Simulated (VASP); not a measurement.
# Ta2InS4 in VASP: a series of runs

Runs on Ta2InS4. Level: PBE. Tasks: work function.

Everything below comes from runs of VASP 6.6.1. Logs are shortened: lines on timing, memory, paths and dates and some standing lists are left out, and cuts for length are marked.

## (1) Starting point

The cell holds a slab with vacuum, 7 atoms: a = 3.316 Å, b = 3.316 Å, c = 26.937 Å, α = 90.00°, β = 90.00°, γ = 120.00°.

## (2) Work function, PBE

Input file INCAR:

```
  PREC = Accurate
  ENCUT = 520
  EDIFF = 1E-7
  ISMEAR = -1
  SIGMA = 0.05
  LREAL = False
  LASPH = True
  NELM = 80
  ALGO = Fast
  ISIF = 2
  LWAVE = False
  LCHARG = False
  LDIPOL = True
  IDIPOL = 3
  DIPOL = 0.5 0.5 0.500
  GGA = PE
  EFIELD = 0.1
  LVHAR = True
  LVACPOTAV = True
```

Input file KPOINTS:

```
Automatic mesh
0
Gamma
  9 9 1
```

Input file POSCAR:

```
Ta2InS4
1.0
    3.3157507391      0.0000000000      0.0000000000
   -1.6578753696      2.8715243727      0.0000000000
    0.0000000000      0.0000000000     26.9367971823
S Ta In
4 2 1
Direct
    0.6666666700      0.3333333400      0.2784295382
    0.6666666700      0.3333333400      0.3937510069
    0.6666666700      0.3333333400      0.6062489931
    0.6666666700      0.3333333400      0.7215704618
    0.0000000000      0.0000000000      0.3360902725
    0.0000000000      0.0000000000      0.6639097275
    0.6666666700      0.3333333400      0.5000000000
```

Potentials or basis: VASP PAW PBE potentials, release 64 (S, Ta_pv, In_d).

On the command line:

```
$ cat potpaw_PBE.64/S/POTCAR potpaw_PBE.64/Ta_pv/POTCAR potpaw_PBE.64/In_d/POTCAR > POTCAR
$ mpirun -np 1 vasp_std > vasp.out
```

OUTCAR:

```text
PREC = Accurate
   ENCUT = 520
   EDIFF = 1E-7
   ISMEAR = -1
   LREAL = False
   LASPH = True
   NELM = 80
   ISIF = 2
   GGA = PE

 ion  position               nearest neighbor table
   1  0.667  0.333  0.278-   5 2.47   5 2.47   5 2.47
   2  0.667  0.333  0.394-   5 2.47   5 2.47   5 2.47   7 2.86
   3  0.667  0.333  0.606-   6 2.47   6 2.47   6 2.47   7 2.86
   4  0.667  0.333  0.722-   6 2.47   6 2.47   6 2.47
   5  0.000  0.000  0.336-   1 2.47   2 2.47   1 2.47   1 2.47   2 2.47   2 2.47
   6  0.000  0.000  0.664-   4 2.47   3 2.47   4 2.47   4 2.47   3 2.47   3 2.47
   7  0.667  0.333  0.500-   2 2.86   3 2.86

  LATTYP: Found a hexagonal cell.
 ALAT       =     3.3157507391
 C/A-ratio  =     8.1238908778

  Lattice vectors:

 A1 = (   3.3157507391,   0.0000000000,   0.0000000000)
 A2 = (  -1.6578753696,   2.8715243727,   0.0000000000)
 A3 = (   0.0000000000,   0.0000000000,  26.9367971823)

Analysis of symmetry for initial positions (statically):
=====================================================================
 Subroutine PRICEL returns:
 Original cell was already a primitive cell.

 Routine SETGRP: Setting up the symmetry group for a
 hexagonal supercell.

 Subroutine GETGRP returns: Found 12 space group operations
 (whereof 12 operations were pure point group operations)
 out of a pool of 24 trial point group operations.

The static configuration has the point symmetry D_3h.

Analysis of symmetry for dynamics (positions and initial velocities):
=====================================================================
 An external electric field (EFIELD) may reduce the allowed symmetry operations
 Subroutine PRICEL returns:
 Original cell was already a primitive cell.

 Routine SETGRP: Setting up the symmetry group for a
 hexagonal supercell.

 Subroutine GETGRP returns: Found  6 space group operations
 (whereof  6 operations were pure point group operations)
 out of a pool of 24 trial point group operations.

The dynamic configuration has the point symmetry C_3v.

 Subroutine INISYM returns: Found  6 space group operations
 (whereof  6 operations are pure point group operations),
 and found     1 'primitive' translations

----------------------------------------------------------------------------------------

                                     Primitive cell

  volume of cell :     256.4722

  direct lattice vectors                    reciprocal lattice vectors
     3.315750739  0.000000000  0.000000000     0.301590825  0.174123544  0.000000000
    -1.657875370  2.871524373  0.000000000     0.000000000  0.348247088  0.000000000
     0.000000000  0.000000000 26.936797182     0.000000000  0.000000000  0.037123938

  length of vectors
     3.315750739  3.315750739 26.936797182     0.348247088  0.348247088  0.037123938

  position of ions in fractional coordinates (direct lattice)
     0.666666670  0.333333340  0.278429538
     0.666666670  0.333333340  0.393751007
     0.666666670  0.333333340  0.606248993
     0.666666670  0.333333340  0.721570462
     0.000000000  0.000000000  0.336090273
     0.000000000  0.000000000  0.663909727
     0.666666670  0.333333340  0.500000000

  ion indices of the primitive-cell ions
   primitive index   ion index
                 1           1
                 2           2
                 3           3
                 4           4
                 5           5
                 6           6
                 7           7

----------------------------------------------------------------------------------------

 KPOINTS: Automatic mesh

Automatic generation of k-mesh.
 Grid dimensions read from file:
 generate k-points for:    9    9    1

 Generating k-lattice:

  Cartesian coordinates                     Fractional coordinates (reciprocal lattice)
     0.033510092  0.019347060  0.000000000     0.111111111 -0.000000000  0.000000000
     0.000000000  0.038694121  0.000000000     0.000000000  0.111111111  0.000000000
     0.000000000  0.000000000  0.037123938     0.000000000  0.000000000  1.000000000

  Length of vectors
     0.038694121  0.038694121  0.037123938

  Shift w.r.t. Gamma in fractional coordinates (k-lattice)
     0.000000000  0.000000000  0.000000000

 Subroutine IBZKPT returns following result:
 ===========================================

 Found     12 irreducible k-points:

 Following reciprocal coordinates:
            Coordinates               Weight
  0.000000  0.000000  0.000000      1.000000
  0.111111  0.000000  0.000000      6.000000
  0.222222  0.000000  0.000000      6.000000
  0.333333  0.000000  0.000000      6.000000
  0.444444  0.000000  0.000000      6.000000
  0.111111  0.111111  0.000000      6.000000
  0.222222  0.111111  0.000000     12.000000
  0.333333  0.111111  0.000000     12.000000
  0.444444  0.111111  0.000000      6.000000
  0.222222  0.222222  0.000000      6.000000
  0.333333  0.222222  0.000000     12.000000
  0.333333  0.333333  0.000000      2.000000
   k-points           NKPTS =     12   k-points in BZ     NKDIM =     12   number of bands    NBANDS=     35
   number of dos      NEDOS =    301   number of ions     NIONS =      7
   total plane-waves  NPLWV = 156800
   dimension x,y,z NGX =    28 NGY =   28 NGZ =  200
   dimension x,y,z NGXF=    56 NGYF=   56 NGZF=  400
   ions per type =               4   2   1
   NGX,Y,Z   is equivalent  to a cutoff of  14.04, 14.04, 12.34 a.u.
   NGXF,Y,Z  is equivalent  to a cutoff of  28.08, 28.08, 24.69 a.u.
 SYSTEM =  unknown system
   PREC   = accura    normal or accurate (medium, high low for compatibility)
   ISTART =      0    job   : 0-new  1-cont  2-samecut
   ICHARG =      2    charge: 1-file 2-atom 10-const
   ISPIN  =      1    spin polarized calculation?
   LNONCOLLINEAR =      F non collinear calculations
   LSORBIT =      F    spin-orbit coupling
   LASPH  =      T    aspherical Exc in radial PAW
   ENCUT  =  520.0 eV  38.22 Ry    6.18 a.u.   6.17  6.17 50.08*2*pi/ulx,y,z
   NELM   =     80;   NELMIN=  2; NELMDL= -5     # of ELM steps
   EDIFF  = 0.1E-06   stopping-criterion for ELM
   LREAL  =      F    real-space projection
   EDIFFG = 0.1E-05   stopping-criterion for IOM
   NSW    =      0    number of steps for IOM
   IBRION =     -1    ionic relax: 0-MD 1-quasi-New 2-CG
   NFREE  =      0    steps in history (QN), initial steepest desc. (CG)
   ISIF   =      2    stress and relaxation
   ISYM   =      2    0-nonsym 1-usesym 2-fastsym
   POTIM  = 0.5000    time-step for ionic-motion
   TEBEG  =    0.0;   TEEND  =   0.0 temperature during run
   PSTRESS=    0.0 pullay stress
   NELECT =      59.0000    total number of electrons
   NUPDOWN=      -1.0000    fix difference up-down
   EMIN   =  10.00;   EMAX   =-10.00  energy-range for DOS
   EFERMI =   0.00;   METHOD = LEGACY
   ISMEAR =    -1;   SIGMA  =   0.05  broadening in eV -4-tet -1-fermi 0-gaus
   EFERMI_NEDOS =   21; number of points for ismear=-14 and -15
   IALGO  =     68    algorithm
   IMIX   =      4    mixing-type and parameters
     AMIX     =   0.40;   BMIX     =  1.00
     AMIX_MAG =   1.60;   BMIX_MAG =  1.00
  volume/ion in A,a.u.               =      36.64       247.25
  Fermi-wavevector in a.u.,A,eV,Ry     =   1.003103  1.895589 13.690386  1.006215
  Thomas-Fermi vector in A             =   2.135633
   LORBIT       =      0    0 simple, 1 ext, 2 COOP (PROOUT), +10 PAW based schemes
   GGA     = PE    functional components
   LHFCALC =     F    Hartree Fock is set to
   AEXX    =    0.0000 exact exchange contribution
   IVDW    =     0    specifies the selected vdW correction
   LEPSILON=     F    determine dielectric tensor
   LRPA    =     F    only Hartree local field effects (RPA)
 non-spin polarized calculation
 RMM-DIIS sequential band-by-band and
  energy-cutoff  :      520.00
  volume of cell :      256.47
 maximum number of plane-waves:      6936
 NGX is ok and might be reduce to    28
   NGX = 13   NGY = 13   NGZ =101

 dipolmoment           0.000000      0.000000     -0.004164 electrons x Angstroem

 number of electron      59.0000000 magnetization

 dipolmoment           0.000000      0.000000      0.072999 electrons x Angstroem

 Free energy of the ion-electron system (eV)
  ---------------------------------------------------
  ext. energy  EPLUGINS =         0.00000000
  ---------------------------------------------------
  free energy    TOTEN  =       -49.32147142 eV

  energy without entropy =      -49.28646903  energy(sigma->0) =      -49.30397022

 E-fermi :   0.4546     XC(G=0):  -6.1281

 val. band max:        0.4446650107   @ k =   0.3333   0.3333   0.0000
 cond. band min:       0.4736331905   @ k =   0.4444   0.1111   0.0000
 fundamental gap:      0.0289681798
 Fermi energy:         0.4546322382

 k-point     1 :       0.0000    0.0000    0.0000
  band No.  band energies     occupation
      1     -34.0987      2.00000
      2     -34.0983      2.00000
      3     -33.9393      2.00000
      4     -33.9393      2.00000
      5     -33.9388      2.00000
      6     -33.9388      2.00000
[... 27 lines left out ...]
     34       3.7018      0.00000
     35       3.7056      0.00000

 k-point     2 :       0.1111    0.0000    0.0000
  band No.  band energies     occupation
      1     -34.0914      2.00000
      2     -34.0911      2.00000
      3     -33.9777      2.00000
      4     -33.9771      2.00000
      5     -33.9481      2.00000
      6     -33.9475      2.00000
[... 27 lines left out ...]
     34       3.5085      0.00000
     35       3.9196      0.00000
[... 340 lines left out ...]
     34       3.3934      0.00000
     35       4.0865      0.00000

 k-point    12 :       0.3333    0.3333    0.0000
  band No.  band energies     occupation
      1     -34.1811      2.00000
      2     -34.1806      2.00000
      3     -34.1415      2.00000
      4     -34.1409      2.00000
      5     -34.0285      2.00000
      6     -34.0281      2.00000
[... 27 lines left out ...]
     34       2.7738      0.00000
     35       4.1877      0.00000

------------------------ aborting loop because EDIFF is reached ----------------------------------------

  FORCE on cell =-STRESS in cart. coord.  units (eV):
  Direction    XX          YY          ZZ          XY          YZ          ZX
  --------------------------------------------------------------------------------------
  -------------------------------------------------------------------------------------
  Total        2.1949710      2.1949710      1.6884489     -0.0000000      0.0000000      0.0000000
  in kB       13.7119440     13.7119440     10.5477096     -0.0000000      0.0000000      0.0000000
  external PRESSURE =      12.6571992 kB  Pullay stress =       0.0000000 kB

 VOLUME and BASIS-vectors are now :
 -----------------------------------------------------------------------------
  energy-cutoff  :      520.00
  volume of cell :      256.47
      direct lattice vectors                 reciprocal lattice vectors
     3.315750739  0.000000000  0.000000000     0.301590825  0.174123544  0.000000000
    -1.657875370  2.871524373  0.000000000     0.000000000  0.348247088  0.000000000
     0.000000000  0.000000000 26.936797182     0.000000000  0.000000000  0.037123938

 POSITION                                       TOTAL-FORCE (eV/Angst)
 -----------------------------------------------------------------------------------
      1.65788      0.95717      7.50000         0.000000      0.000000     -0.033316
      1.65788      0.95717     10.60639         0.000000     -0.000000      0.249258
      1.65788      0.95717     16.33041         0.000000     -0.000000     -0.237503
      1.65788      0.95717     19.43680        -0.000000      0.000000      0.047606
      0.00000      0.00000      9.05320        -0.000000      0.000000     -0.314028
      0.00000      0.00000     17.88360        -0.000000      0.000000      0.289024
      1.65788      0.95717     13.46840        -0.000000      0.000000     -0.001040
 -----------------------------------------------------------------------------------
    total drift:                                0.000000     -0.000047      0.000108

  FREE ENERGIE OF THE ION-ELECTRON SYSTEM (eV)
  ---------------------------------------------------
  free  energy   TOTEN  =       -49.3214714176 eV

  energy  without entropy=      -49.2864690290  energy(sigma->0) =      -49.30397022

 vacuum level on the upper side and lower side of the slab         5.765         6.640
```

It took 4.5 min on 1 thread of Intel Xeon 6975P-C (Granite Rapids), shared host; peak memory 0.45 GiB.

What came out:

```
Free energy                     : -49.3215 eV
Largest force                   : 0.314 eV/Å
Band gap on the k mesh          : none (metal or under the smearing width)
Work function of the upper face : 5.31 eV
Work function of the lower face : 6.19 eV
```

Forces on the atoms (eV/Å):
```
S    0.000  0.000 -0.033
S    0.000  0.000  0.249
S    0.000  0.000 -0.238
S    0.000  0.000  0.048
Ta   0.000  0.000 -0.314
Ta   0.000  0.000  0.289
In   0.000  0.000 -0.001
```

Levels at points of the mesh, in eV from the Fermi level:
```
           k point  band 25  band 26  band 27  band 28  band 29  band 30  band 31  band 32  band 33  band 34
(0.00, 0.00, 0.00)    -1.54    -1.54    -1.53    -1.53     0.36     0.96     2.99     3.00     3.02     3.25
```

Spin-orbit coupling is left out, which matters for the levels of Ta.

## (3) Work function, PBE

Changes to INCAR since step 2:

```diff
@@ -16,3 +16,3 @@
   GGA = PE
-  EFIELD = 0.1
+  EFIELD = 0.3
   LVHAR = True
```

KPOINTS is that of step 2.

POSCAR is that of step 2.

Potentials or basis: VASP PAW PBE potentials, release 64 (S, Ta_pv, In_d).

On the command line:

```
$ cat potpaw_PBE.64/S/POTCAR potpaw_PBE.64/Ta_pv/POTCAR potpaw_PBE.64/In_d/POTCAR > POTCAR
$ mpirun -np 1 vasp_std > vasp.out
```

OUTCAR:

```text
PREC = Accurate
   ENCUT = 520
   EDIFF = 1E-7
   ISMEAR = -1
   LREAL = False
   LASPH = True
   NELM = 80
   ISIF = 2
   GGA = PE

 ion  position               nearest neighbor table
   1  0.667  0.333  0.278-   5 2.47   5 2.47   5 2.47
   2  0.667  0.333  0.394-   5 2.47   5 2.47   5 2.47   7 2.86
   3  0.667  0.333  0.606-   6 2.47   6 2.47   6 2.47   7 2.86
   4  0.667  0.333  0.722-   6 2.47   6 2.47   6 2.47
   5  0.000  0.000  0.336-   1 2.47   2 2.47   1 2.47   1 2.47   2 2.47   2 2.47
   6  0.000  0.000  0.664-   4 2.47   3 2.47   4 2.47   4 2.47   3 2.47   3 2.47
   7  0.667  0.333  0.500-   2 2.86   3 2.86

  LATTYP: Found a hexagonal cell.
 ALAT       =     3.3157507391
 C/A-ratio  =     8.1238908778

  Lattice vectors:

 A1 = (   3.3157507391,   0.0000000000,   0.0000000000)
 A2 = (  -1.6578753696,   2.8715243727,   0.0000000000)
 A3 = (   0.0000000000,   0.0000000000,  26.9367971823)

Analysis of symmetry for initial positions (statically):
=====================================================================
 Subroutine PRICEL returns:
 Original cell was already a primitive cell.

[... 177 lines left out ...]
 fundamental gap:      0.0290793266
 Fermi energy:         0.4529885072

 k-point     1 :       0.0000    0.0000    0.0000
  band No.  band energies     occupation
      1     -34.1007      2.00000
      2     -34.0996      2.00000
      3     -33.9415      2.00000
      4     -33.9415      2.00000
      5     -33.9399      2.00000
      6     -33.9399      2.00000
[... 445 lines left out ...]
     34       2.7723      0.00000
     35       4.1851      0.00000

------------------------ aborting loop because EDIFF is reached ----------------------------------------

  FORCE on cell =-STRESS in cart. coord.  units (eV):
  Direction    XX          YY          ZZ          XY          YZ          ZX
  --------------------------------------------------------------------------------------
  -------------------------------------------------------------------------------------
  Total        2.2070730      2.2070730      1.6685201     -0.0000000      0.0000000     -0.0000000
  in kB       13.7875449     13.7875449     10.4232148     -0.0000000      0.0000000     -0.0000000
  external PRESSURE =      12.6661015 kB  Pullay stress =       0.0000000 kB

 VOLUME and BASIS-vectors are now :
 -----------------------------------------------------------------------------
  energy-cutoff  :      520.00
  volume of cell :      256.47
      direct lattice vectors                 reciprocal lattice vectors
     3.315750739  0.000000000  0.000000000     0.301590825  0.174123544  0.000000000
    -1.657875370  2.871524373  0.000000000     0.000000000  0.348247088  0.000000000
     0.000000000  0.000000000 26.936797182     0.000000000  0.000000000  0.037123938

 POSITION                                       TOTAL-FORCE (eV/Angst)
 -----------------------------------------------------------------------------------
      1.65788      0.95717      7.50000         0.000000      0.000000     -0.021016
      1.65788      0.95717     10.60639        -0.000000      0.000000      0.261129
      1.65788      0.95717     16.33041        -0.000000     -0.000000     -0.225820
      1.65788      0.95717     19.43680        -0.000000     -0.000000      0.063653
      0.00000      0.00000      9.05320        -0.000000     -0.000000     -0.339434
      0.00000      0.00000     17.88360        -0.000000      0.000000      0.264400
      1.65788      0.95717     13.46840         0.000000     -0.000000     -0.002912
 -----------------------------------------------------------------------------------
    total drift:                                0.000000     -0.000047     -0.000285

  FREE ENERGIE OF THE ION-ELECTRON SYSTEM (eV)
  ---------------------------------------------------
  free  energy   TOTEN  =       -49.3506707895 eV

  energy  without entropy=      -49.3157157815  energy(sigma->0) =      -49.33319329
```

stdout:

```text
POSCAR found type information on POSCAR S TaIn
 POSCAR found :  3 types and       7 ions
 scaLAPACK will be used
 LDA part: xc-table for (Slater+PW92), standard interpolation
 POSCAR, INCAR and KPOINTS ok, starting setup
 FFT: planning ... GRIDC
[... 27 lines left out ...]
|           W    W  A    A  R    R  N    N  II  N    N   GGGG   !!!           |
|                                                                             |
|     Did not find any points to average over, which means that no vacuum     |
|     field-free region was found. Please increase the size of  your cell     |
|     in the dimension of the dipole correction to obtain accurate            |
|     workfunction values.                                                    |
|                                                                             |
 -----------------------------------------------------------------------------
```

Run time: 4.9 min. Hardware: 1 thread of Intel Xeon 6975P-C (Granite Rapids), shared host; peak memory 0.44 GiB.

What came out:

```yaml
Free_energy: -49.3507 eV
Largest_force: 0.339 eV/Å
Band_gap_on_the_k_mesh: none (metal or under the smearing width)
```

Forces in eV/Å, atoms in the order of the input:
```
S    0.000  0.000 -0.021
S    0.000  0.000  0.261
S    0.000  0.000 -0.226
S    0.000  0.000  0.064
Ta   0.000  0.000 -0.339
Ta   0.000  0.000  0.264
In   0.000  0.000 -0.003
```

Spin-orbit coupling is left out, which matters for the levels of Ta.
